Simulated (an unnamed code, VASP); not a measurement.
# SbRu in VASP and in the unnamed code

```
CELL_PARAMETERS angstrom
0.00000 2.69248 2.69248
2.69248 0.00000 2.69248
2.69248 2.69248 0.00000
ATOMIC_POSITIONS crystal
Ru 0.00000 0.00000 0.00000
Sb 0.50000 0.50000 0.50000
```

Alike in both runs: functional PBE; k mesh 14 × 14 × 14; occupations gaussian, width 0.1 eV; no spin polarisation.

The unnamed code relaxed the structure, and its values are those at the end. VASP's run is a single point on that final structure, the one shown.

|  | VASP | unnamed code |
| --- | --- | --- |
| version | VASP 6.6.1 | unnamed code |
| potentials or method | VASP PAW PBE potentials, release 64 (Ru_pv, Sb) | scalar-relativistic, plane waves, PAW |
| plane-wave cutoff (eV) | 520 | 420 |
| valence electrons in the cell | 19 | 31 |

The unnamed code gave:

```
gap on the k mesh at the Fermi level (eV) : none
pressure (GPa)                            : 0.1
```

What did VASP give for the same quantities?

gap on the k mesh at the Fermi level (eV): none; pressure (GPa): -0.2.

A gap of «none» marks a metal or a gap that the smearing closes. The functional is the same, so the differences come from potentials, cutoffs and numerics. The two sets of potentials don't hold the same shells in valence.

Spin-orbit coupling is left out, which matters for the levels of Sb.
